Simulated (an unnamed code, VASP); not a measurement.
## Cross-check of BeSe between VASP and the unnamed code

One calculation is typed for both programs; each brings its own data sets. How far apart do they land? The cell is taken from a series of runs on this material, whose earlier steps may have relaxed, scaled, displaced or heated it; both programs get it as it stands.

Method: plane waves, with VASP 6.6.1 beside it; BLYP, in the unnamed code.

## (1) Set-up

Symmetry: F-43m, No. 216, cubic system. The conventional cell has a = 5.070 Å, b = 5.070 Å, c = 5.070 Å, α = 90.00°, β = 90.00°, γ = 90.00°. Nearest to Be lie 4 Se at 2.20 Å. Nearest to Se lie 4 Be at 2.20 Å. Farther neighbours and most contacts between anions are not listed.

## (2) VASP: relaxation of cell and atoms, BLYP

The relaxed volume is the usual yardstick between codes: in a stiff, nearly cubic crystal its relative difference is about their pressure difference at one cell divided by the bulk modulus.

Lines of VASP's logs that name or quote its potential files are left out.

Input file INCAR:

```
AGGAC = 1.0
AGGAX = 1.0
ALDAC = 0.0
ALDAX = 1.0
ALGO = Normal
EDIFF = 1E-6
EDIFFG = -0.005
ENCUT = 600
GGA = B5
IBRION = 2
ISIF = 3
ISMEAR = 0
LASPH = T
LCHARG = F
LREAL = F
LWAVE = F
NELM = 80
NSW = 80
PREC = Accurate
SIGMA = 0.02
```

Input file POSCAR:

```
BeSe
1.0
    0.0000000000      2.5350000000      2.5350000000
    2.5350000000      0.0000000000      2.5350000000
    2.5350000000      2.5350000000      0.0000000000
Be Se
1 1
Direct
    0.0000000000      0.0000000000      0.0000000000
    0.2500000000      0.2500000000      0.2500000000
```

Input file KPOINTS:

```
k-points
0
Gamma
  8 8 8
```

PAW data sets: Be and Se (PBE family, release 64).

Launch:

```
$ mpirun -np 1 vasp_std > vasp.out
```

Numbers of over 12 decimals in the logs are rounded to 6 here.

Log:

```text
[banner, memory and clock lines left out]
POSCAR found type information on POSCAR BeSe
 POSCAR found :  2 types and       2 ions
|                                                                             |
|                                                                             |
|     You enforced a specific xc type in the INCAR file but a different       |
|     [... a line on the potential file left out ...]
|     I HOPE YOU KNOW WHAT YOU ARE DOING!                                     |
|                                                                             |

 LDA part: xc-table for (Slater(with rela. corr.)+VWN5), standard interpolation
 POSCAR, INCAR and KPOINTS ok, starting setup
 FFT: planning ... GRIDC
 FFT: planning ... GRID_SOFT
 FFT: planning ... GRID
 WAVECAR not read
 entering main loop
N       E                     dE             d eps       ncg     rms          rms(c)
DAV:   1     0.262438273571E+02    0.26244E+02   -0.38682E+03   464   0.920E+02
DAV:   2    -0.714276900313E+01   -0.33387E+02   -0.32099E+02   632   0.129E+02
DAV:   3    -0.806892976618E+01   -0.92616E+00   -0.92616E+00   632   0.270E+01
DAV:   4    -0.807115854851E+01   -0.22288E-02   -0.22288E-02   696   0.144E+00
DAV:   5    -0.807115979781E+01   -0.12493E-05   -0.12493E-05   608   0.283E-02    0.357E+00
DAV:   6    -0.793439244615E+01    0.13677E+00   -0.11034E-01   528   0.215E+00    0.226E+00
DAV:   7    -0.788107549251E+01    0.53317E-01   -0.18860E-01   648   0.280E+00    0.361E-01
DAV:   8    -0.788183028403E+01   -0.75479E-03   -0.29395E-03   496   0.448E-01    0.639E-02
DAV:   9    -0.788195960761E+01   -0.12932E-03   -0.15706E-04   656   0.135E-01    0.310E-02
DAV:  10    -0.788196337678E+01   -0.37692E-05   -0.17053E-05   504   0.272E-02    0.720E-03
DAV:  11    -0.788196500597E+01   -0.16292E-05   -0.42661E-06   528   0.164E-02    0.395E-03
DAV:  12    -0.788196491441E+01    0.91561E-07   -0.11528E-07   264   0.271E-03
   1 F= -.78819649E+01 E0= -.78819649E+01  d E =-.788196E+01
[...]
2 F= -.79652981E+01 E0= -.79652981E+01  d E =-.833332E-01
[...]
3 F= -.79693300E+01 E0= -.79693300E+01  d E =-.873651E-01
[...]
4 F= -.79693119E+01 E0= -.79693119E+01  d E =-.873469E-01
       N       E                     dE             d eps       ncg     rms          rms(c)
DAV:   1    -0.796940767173E+01   -0.95509E-04   -0.16196E-03   488   0.252E-01    0.496E-02
DAV:   2    -0.796934009085E+01    0.67581E-04   -0.17328E-04   496   0.726E-02    0.167E-02
DAV:   3    -0.796933121105E+01    0.88798E-05   -0.46946E-05   560   0.382E-02    0.908E-03
DAV:   4    -0.796933096276E+01    0.24830E-06   -0.96328E-07   280   0.741E-03
   5 F= -.79693310E+01 E0= -.79693310E+01  d E =-.191025E-04
[... lines that VASP prints between these steps are left out, but for these:]
 ZBRENT: interpolating
 ZBRENT: accuracy reached
 reached required accuracy - stopping structural energy minimisation
```

From OUTCAR (step 2):

```text
 ion  position               nearest neighbor table
   1  0.000  0.000  0.000-   2 2.20   2 2.20   2 2.20   2 2.20
   2  0.250  0.250  0.250-   1 2.20   1 2.20   1 2.20   1 2.20

----------------------------------------------------------------------------------------

  volume of cell :      32.5810

  direct lattice vectors                    reciprocal lattice vectors
     0.000000000  2.535000000  2.535000000    -0.197238659  0.197238659  0.197238659
     2.535000000  0.000000000  2.535000000     0.197238659 -0.197238659  0.197238659
     2.535000000  2.535000000  0.000000000     0.197238659  0.197238659 -0.197238659

 Following reciprocal coordinates:
            Coordinates               Weight
  0.000000  0.000000  0.000000      1.000000
  0.125000  0.000000  0.000000      8.000000
  0.250000  0.000000  0.000000      8.000000
  0.375000  0.000000  0.000000      8.000000
  0.500000  0.000000  0.000000      4.000000
  0.125000  0.125000  0.000000      6.000000
  0.250000  0.125000  0.000000     24.000000
  0.375000  0.125000  0.000000     24.000000
  0.500000  0.125000  0.000000     24.000000
 -0.375000  0.125000  0.000000     24.000000
 -0.250000  0.125000  0.000000     24.000000
 -0.125000  0.125000  0.000000     12.000000
  0.250000  0.250000  0.000000      6.000000
  0.375000  0.250000  0.000000     24.000000
  0.500000  0.250000  0.000000     24.000000
 -0.375000  0.250000  0.000000     24.000000
 -0.250000  0.250000  0.000000     12.000000
  0.375000  0.375000  0.000000      6.000000
  0.500000  0.375000  0.000000     24.000000
 -0.375000  0.375000  0.000000     12.000000
  0.500000  0.500000  0.000000      3.000000
  0.375000  0.250000  0.125000     24.000000
  0.500000  0.250000  0.125000     48.000000
 -0.375000  0.250000  0.125000     24.000000
 [... further k-points ...]
   k-points           NKPTS =     29   k-points in BZ     NKDIM =     29   number of bands    NBANDS=      8
   number of dos      NEDOS =    301   number of ions     NIONS =      2
   total plane-waves  NPLWV =  27000
[...]
2       0.0687      2.00000
      3       2.6347      2.00000
      4       2.6347      2.00000
      5       7.6412      0.00000
      6       9.1535      0.00000
      7       9.1535      0.00000
      8      11.2653      0.00000

 k-point     4 :       0.3750    0.0000    0.0000
  band No.  band energies     occupation
      1      -9.2418      2.00000
      2      -1.4412      2.00000
      3       2.3306      2.00000
      4       2.3306      2.00000
      5       7.5256      0.00000
      6       9.3094      0.00000
      7       9.3094      0.00000
      8      12.9047      0.00000

 k-point     5 :       0.5000    0.0000    0.0000
  band No.  band energies     occupation
      1      -9.0238      2.00000
      2      -2.0280      2.00000
      3       2.2190      2.00000
      4       2.2190      2.00000
      5       7.4783      0.00000
      6       9.2850      0.00000
      7       9.2850      0.00000
      8      13.3118      0.00000

 k-point     6 :       0.1250    0.1250    0.0000
  band No.  band energies     occupation
      1     -10.0113      2.00000
      2       2.1445      2.00000
      3       2.6591      2.00000
      4       2.6591      2.00000
      5       7.7877      0.00000
      6       8.6584      0.00000
      7       9.1737      0.00000
      8       9.1737      0.00000

 [... further k-points ...]

------------------------ aborting loop because EDIFF is reached ----------------------------------------

  FORCE on cell =-STRESS in cart. coord.  units (eV):
  Direction    XX          YY          ZZ          XY          YZ          ZX
  --------------------------------------------------------------------------------------
  augment    -4.31604    -4.31604    -4.31604    -0.00001    -0.00001    -0.00001
  -------------------------------------------------------------------------------------
  Total        0.0002182      0.0002182      0.0002182     -0.0000000     -0.0000000     -0.0000000
  in kB        0.0096900      0.0096900      0.0096900     -0.0000000     -0.0000000     -0.0000000
  external PRESSURE =       0.0096900 kB  Pullay stress =       0.0000000 kB

 VOLUME and BASIS-vectors are now :
 -----------------------------------------------------------------------------
  energy-cutoff  :      600.00
  volume of cell :       36.08
      direct lattice vectors                 reciprocal lattice vectors
    -0.000000000  2.622760724  2.622760724    -0.190638816  0.190638816  0.190638816
     2.622760724 -0.000000000  2.622760724     0.190638816 -0.190638816  0.190638816
     2.622760724  2.622760724 -0.000000000     0.190638816  0.190638816 -0.190638816

 POSITION                                       TOTAL-FORCE (eV/Angst)
 -----------------------------------------------------------------------------------
      0.00000     -0.00000      0.00000         0.000000      0.000000     -0.000000
      1.31138      1.31138      1.31138        -0.000000     -0.000000      0.000000
 -----------------------------------------------------------------------------------
    total drift:                                0.000000      0.000000      0.000000

  FREE ENERGIE OF THE ION-ELECTRON SYSTEM (eV)
  ---------------------------------------------------
  free  energy   TOTEN  =        -7.9693309628 eV

  energy  without entropy=       -7.9693309628  energy(sigma->0) =       -7.96933096

 reached required accuracy - stopping structural energy minimisation

[... 18 further parts left out ...]
```

## (3) the unnamed code: relaxation of cell and atoms, BLYP

The unnamed code runs on its default PAW (the set named soft_2) files.

The same cell, functional (in two slightly different forms), mesh and smearing now go to the unnamed code, which takes its cutoff from its data sets.

Input file input.yaml:

```yaml
crystal:
  lattice:
    - [0.0, 2.535, 2.535]
    - [2.535, 0.0, 2.535]
    - [2.535, 2.535, 0.0]
  atoms:
    - { symbol: Be, position: [0.0, 0.0, 0.0] }
    - { symbol: Se, position: [0.25, 0.25, 0.25] }
kpoints:
  mp_grid: { grid: [8, 8, 8] }
hamiltonian:
  xc: blyp
scf:
  occupations: { method: gaussian, width: 0.02 }
output:
  forces: true
  stress: true
  eigenvalues: true
relax:
  adjacent_minimum: "off"
  f_tol: 0.005
  max_steps: 60
  cell: { stress_tol: 0.03 }
```

Launch:

```
$ dft run input.yaml --threads 4 --pin off --max-ram 8192MiB --backend cpu --events-out ev --progress --plain --runs-dir out
```

Log:

```text
Engine: dft, aarch64-unknown-linux-gnu
Pseudopotentials: kind: paw
Pseudopotential: Be, paw, valence charge 2, recommended cutoff 420 eV (normal), Be.paw
Pseudopotential: Se, paw, valence charge 16, recommended cutoff 420 eV (normal), Se.paw
Functional definition: BLYP
  parameter beta = 0.0042
  parameter a = 0.04918
  parameter b = 0.132
  parameter c = 0.2533
  parameter d = 0.349
  exchange = b88_x(beta = beta)
  correlation = lyp_c(a = a, b = b, c = c, d = d)
Crystal: 2 atoms, lattice volume = 32.581 Å³
Basis set: ecut = 420 eV, 609 PW (Γ), exchange–correlation on 48×48×48 points (8 copies of the dense FFT grid, shifted against one another)
Bands: 13, of which v1, the nominal top of the filled ones, is band 9 counted from 1 (8 counted from 0)
Symmetry: 24 space group operations
Space group: F-43m (ITA 216), of the structure as read, at distance tolerance 3.2e-5 Å
k-points: 29 of 512 (time reversal used)
Non-local potential: Be, projectors of the file, l = 0: 2, l = 1: 2, l = 2: 1
Non-local potential: Se, projectors of the file, l = 0: 2, l = 1: 2, l = 2: 3, l = 3: 1
PAW form: soft (Blöchl's): semilocal exchange-correlation on the pseudo side does not see the compensation charge
PAW frozen core: Be, regenerated for the run's functional, and the local potential with it (the file was generated under x = pbe(κ = 0.804, μ = 0.219515), c = pbe(β = 0.066725))
PAW frozen core: Se, regenerated for the run's functional, and the local potential with it (the file was generated under x = pbe(κ = 0.804, μ = 0.219515), c = pbe(β = 0.066725))
PAW one-centre angular grid: Be, 110 points (default); XC on 64 Gauss nodes
PAW one-centre angular grid: Se, 590 points (default); XC on 64 Gauss nodes
Initial density: superposition of atomic densities (neutral atoms: chi_scale 0, normalization atom), corrected by the library's trained network
Initial wavefunctions: pseudopotential atomic-orbital guess
Functional: x = b88, c = lyp
SCF iter   1: F=—  HF=-5574.807702 eV  |F-HF|=—  |Δ(HF+E_count)|=         —  Δρ=7.32e-3  dr2=2.03e-2  ethr=1.77e-3  ⟨swp⟩=6.3  Hψ=2382  notcnv=0
preconditioner: auto → none  [insulator: Δε(μ)=2.916 eV  Ē_g=12.562 eV  σ=0.020 eV  W_gap=1.00  n_scr=8 (ndim 8)  ℏωp=18.4 eV  f_vac=0.008  D(μ)=0.00/eV (n_scr^D=0)  ε∞_Penn≈3.1]
SCF iter   2: F=—  HF=-5574.800783 eV  |F-HF|=—  |Δ(HF+E_count)|=   6.92e-3  Δρ=1.67e-3  dr2=9.74e-4  ethr=1.13e-4  ⟨swp⟩=2.2  Hψ=794  notcnv=0
SCF iter   3: F=—  HF=-5574.800225 eV  |F-HF|=—  |Δ(HF+E_count)|=   5.58e-4  Δρ=6.80e-4  dr2=1.37e-4  ethr=5.41e-6  ⟨swp⟩=2.0  Hψ=754  notcnv=0
SCF iter   4: F=—  HF=-5574.800189 eV  |F-HF|=—  |Δ(HF+E_count)|=   3.56e-5  Δρ=9.88e-5  dr2=1.43e-6  ethr=7.62e-7  ⟨swp⟩=2.0  Hψ=493  notcnv=0
SCF iter   5: F=—  HF=-5574.800210 eV  |F-HF|=—  |Δ(HF+E_count)|=   2.10e-5  Δρ=2.99e-5  dr2=1.20e-7  ethr=7.94e-9  ⟨swp⟩=2.0  Hψ=498  notcnv=0
SCF iter   6: F=-5574.800211 eV  HF=-5574.800211 eV  |F-HF|=5.68e-10  |Δ(HF+E_count)|=   2.93e-7  Δρ=1.49e-6  dr2=3.22e-10  ethr=5.56e-10  ⟨swp⟩=5.0  Hψ=1643  notcnv=0
SCF 1 converged in 6 iterations: F = -5574.800211 eV  dr2 = 3.22e-10
  greatest PAW one-centre occupation: 1.000 electrons in one spin orbital (limit 2), on the Se atom at site 1 (counted from 0), in its partial waves of l = 2
relax step   1: F+E_penalty+E_count = -5574.80021062 eV  Δ(F+E_penalty+E_count) = +0.000e0 eV  max|allowed force component| = 1.897e-16 eV/Å  Δτ_max = 0.0000 Å  P = +8.441 GPa  Ω = 32.581 Å³  (6 SCF iters, dr2 threshold 1.00e-7 eV, accepted)
[...]
relax step   2: F+E_penalty+E_count = -5574.87806956 eV  Δ(F+E_penalty+E_count) = -7.786e-2 eV  max|allowed force component| = 6.997e-17 eV/Å  Δτ_max = 0.0000 Å  P = +1.830 GPa  Ω = 35.115 Å³  energy of the carried Pulay correction = -3.210e-4 eV  (6 SCF iters, dr2 threshold 2.00e-7 eV, accepted)
[...]
relax step   3: F+E_penalty+E_count = -5574.88288388 eV  Δ(F+E_penalty+E_count) = -4.814e-3 eV  max|allowed force component| = 7.374e-17 eV/Å  Δτ_max = 0.0000 Å  P = +0.234 GPa  Ω = 35.888 Å³  energy of the carried Pulay correction = -4.141e-4 eV  (5 SCF iters, dr2 threshold 2.00e-7 eV, accepted)
[...]
relax step   4: F+E_penalty+E_count = -5574.88295765 eV  Δ(F+E_penalty+E_count) = -7.378e-5 eV  max|allowed force component| = 9.809e-17 eV/Å  Δτ_max = 0.0000 Å  P = +0.008 GPa  Ω = 36.004 Å³  energy of the carried Pulay correction = -4.279e-4 eV  (3 SCF iters, dr2 threshold 1.37e-7 eV, accepted)
[...]
relax step   5: F+E_penalty+E_count = -5574.88346081 eV  Δ(F+E_penalty+E_count) = -5.032e-4 eV  max|allowed force component| = 9.548e-17 eV/Å  Δτ_max = 0.0000 Å  P = +0.014 GPa  Ω = 36.004 Å³  stress off target by 1.40e-2 GPa  SCF on the basis re-selected at this cell (its energy is not comparable with the rows above)  (7 SCF iters)
basis re-selected at this cell: Δ(F+E_penalty+E_count) = -5.032e-4 eV, ΔP = +0.006 GPa vs the last step (what re-selecting the basis moved, of the pressure what is left beyond the Pulay correction that the steps carried, after the strain that the cell walked since its last selection, with what the two solves' SCF thresholds leave and, on support functions, any second-order correction that the steps lacked; it is no measure of the basis error at this ecutwfc). The dense FFT grid was sized anew with the basis: this SCF ran on 25×25×25 points, the steps before it on 24×24×24, so part of this shift can come from that change (see relax.cell in the input reference). [rest of the remark cut]
SCF converged after 7 iterations
Free energy (F): -5574.883461 eV
Harris-Foulkes:  -5574.883461 eV  (|F-HF|=0.00e0)
Internal energy: -5574.883461 eV  (E = F + TS)
E sigma→0 (E₀):  -5574.883461 eV
Fermi energy:    8.121200 eV
--- Per-component energies (eV) ---
  E_band       = -386.250809
  E_kinetic    = 139.218062
  E_local      = -2577.432436  (includes V_loc(G=0)·N_el)
  E_nonlocal   = -594.779414
  E_hartree    = 1272.022929
  E_xc         = -122.130980
  E_vxc        = -115.848072  (∫ρ·V_xc dr)
  E_paw        = -1984.155932  (= ΣΔE_a)
  E_vpaw       = 218.545762  (= ΣTr[D̂ρ^β])
  E_aug_tail   = -0.000582  (compensation charges beyond the density's cutoff)
  E_ewald      = -1707.886389
  E_core_change = 0.261280  (= ΣΔE_core)
  E_smearing   = -0.000000  (= −TS)
  E_closure    = 0.000000  (closes the sum)
  Σ components = -5574.883461   (vs F -5574.883461, Δ=0.00e0)
--- Forces (eV/Å), atoms counted from 1 ---
  atom   1  Be     0.00000000    -0.00000000    -0.00000000
  atom   2  Se    -0.00000000     0.00000000     0.00000000
  max |Σ_I F_I| component: 1.79e-16 eV/Å
--- Stress (GPa, compression-positive) ---
        0.013955      -0.000000      -0.000000
       -0.000000       0.013955       0.000000
       -0.000000       0.000000       0.013955
  P = ⅓ Tr σ = 0.0140 GPa (0.140 kbar)
--- Band table (eV; the first three rows and the last of 29) ---
  k-point 0: bands = [... 5 lower, -6.8110, 6.6201, 6.6201, 6.6201, 10.7446, 11.7386, 11.7386, 11.7386]
  k-point 1: bands = [... 5 lower, -6.6741, 5.4151, 6.4333, 6.4333, 11.1080, 12.0573, 12.0573, 12.6140]
  k-point 2: bands = [... 5 lower, -6.3058, 3.4882, 6.0588, 6.0588, 11.0601, 12.5835, 12.5835, 14.6904]
  k-point 28: bands = [... 5 lower, -5.2226, 2.5193, 3.1956, 3.6794, 12.9388, 13.6603, 14.1461, 14.3943]
--- Relaxed structure (4 steps of the walk, 4 accepted, 1 SCFs on fresh bases) ---
  F+E_penalty+E_count = -5574.88346081 eV   max|allowed force component| = 9.548e-17 eV/Å   (the final SCF, on the basis selected at the relaxed cell)
  cell:  # Å, volume = 36.0038 Å³
    - [0, 2.620834, 2.620834]
    - [2.620834, 0, 2.620834]
    - [2.620834, 2.620834, 0]
  atoms:
    - { symbol: Be, position: [0, 0, 0] }
    - { symbol: Se, position: [0.250000, 0.250000, 0.250000] }
```

It took 2.4 s on 4 threads of Arm Neoverse V2, shared host; peak memory 0.32 GiB.

Reading the cycles: dr2 is the Hartree energy of the density residual (eV), the measure of convergence; HF is the Harris–Foulkes estimate of the energy, which meets the free energy F at convergence.

## (4) Differences

Known differences besides the potentials themselves: the data sets hold 18 valence electrons in the unnamed code (on its default PAW (the set named soft_2) files) and 8 in VASP; the cutoff is 420 eV in the unnamed code and 600 eV in VASP; the unnamed code makes its cores anew for this functional, VASP keeps those of its PBE data sets; VASP's log shows a relativistic correction to its local exchange, the unnamed code's none; the unnamed code adds a Pulay correction to the stress that steers its cell, VASP none. Total energies have different zeros and are not compared.

The two programs side by side:

```
                                         quantity  unnamed  VASP  difference
                                      volume (Å³)   36.00  36.08     -0.22 %
edge a after relaxation, in the typed setting (Å)   3.706  3.709     -0.07 %
```

## (5) Results

```json
{"difference in volume (relaxation of cell and atoms, BLYP)": "-0.22 %"}
```

The difference in volume is -0.22 % (relaxation of cell and atoms, BLYP), within the 1.2 % picked in this series as the mark of a large difference, as far as the stopping tolerances let one tell. The data sets hold unlike numbers of valence electrons (18 in the unnamed code and 8 in VASP), so part of the differences may come from the potentials. How closely two codes agree says nothing of how well the functional describes the real material.

[Lines on the potential files, build, host, timing and source positions are cut from VASP's logs without a mark.]

[Logs are printed without paths, hosts, clocks, repeated set-up lines and the standing remarks that a program may print on its own settings, such as how far it seeks lower states.]

[Hosts, paths, dates, database ids (printed as entryN), source tags and the programs' standing remarks are cut or masked in the printed files.]

[VASP runs that did not converge can be left out without a line of their own.]
